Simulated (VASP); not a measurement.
Wanted: the native input for a VASP 6.6.1 run.

```
Task                   : relaxation of cell and atoms
Functional             : LDA
Potentials or basis    : VASP PAW LDA potentials, release 64 (Cs_sv, Ge_d, Br)
Cutoff                 : 600 eV
k mesh                 : 6 × 6 × 5
Occupations            : gaussian, width 0.03 eV
Spin                   : no spin polarisation
Further INCAR settings : ALGO = Normal; EDIFF = 1e-07; IBRION = 2; EDIFFG = -0.005; NSW = 90; ISIF = 3
```

The structure of CsGeBr3 lies in POSCAR:

```
CsGeBr3                                 
1.0
    3.8066786921      2.1977869676      3.1146373291
   -3.8066786921      2.1977869676      3.1146373291
    0.0000000000     -4.3955739351      3.1146373291
  Cs              Ge              Br            
     1     1     3
Direct
     0.0043586261201018    0.0043586261201018    0.0043586261201018
     0.5003484441834279    0.5003484441834279    0.5003484441834279
     0.0045669717298008    0.5043629789833353    0.5043629789833347
     0.5043629789833347    0.5043629789833347    0.0045669717298013
     0.5043629789833353    0.0045669717298008    0.5043629789833347
```

The cell comes from a database or a generator and needn't be the stable form of this composition.

One way to write it, as run:

INCAR

```
PREC = Accurate ; ENCUT = 600
EDIFF = 1E-7 ; ISMEAR = 0
SIGMA = 0.03 ; LREAL = False
LASPH = True ; NELM = 80
ALGO = Normal ; ISIF = 3
LWAVE = False ; LCHARG = False
IBRION = 2 ; NSW = 90
EDIFFG = -0.005 ; KPAR = 2
```

KPOINTS

```
regular mesh
0
Gamma
  6 6 5
```

Potentials or basis: VASP PAW LDA potentials, release 64 (Cs_sv, Ge_d, Br).

Launch:

```sh
$ cat potpaw_LDA.64/Cs_sv/POTCAR potpaw_LDA.64/Ge_d/POTCAR potpaw_LDA.64/Br/POTCAR > POTCAR
$ mpirun -np 2 vasp_std > vasp.out
```

It gave:

- Relaxed volume: 31.26 Å³/atom
- Relaxed cell: a = 5.387 Å, b = 5.387 Å, c = 5.387 Å, α = 90.01°, β = 90.01°, γ = 90.01°
- Space group after relaxing (to 0.05 Å): R3m (No. 160)
- Energy gained by relaxing: 0.0 meV/atom
- Ionic steps: 9
- Pressure after relaxing: 0.0 GPa
- Largest force after relaxing: 0.005 eV/Å
- Band gap on the k mesh: 0.71 eV, direct

Caveat: spin-orbit coupling is left out, which moves the levels of the heavy elements; an odd mesh through Γ misses points on the zone boundary, where band edges often lie.

It took 5.3 min on 2 MPI ranks on Intel(R) Xeon(R) 6975P-C (Granite Rapids) (shared host), peak memory 0.46 GiB a rank.
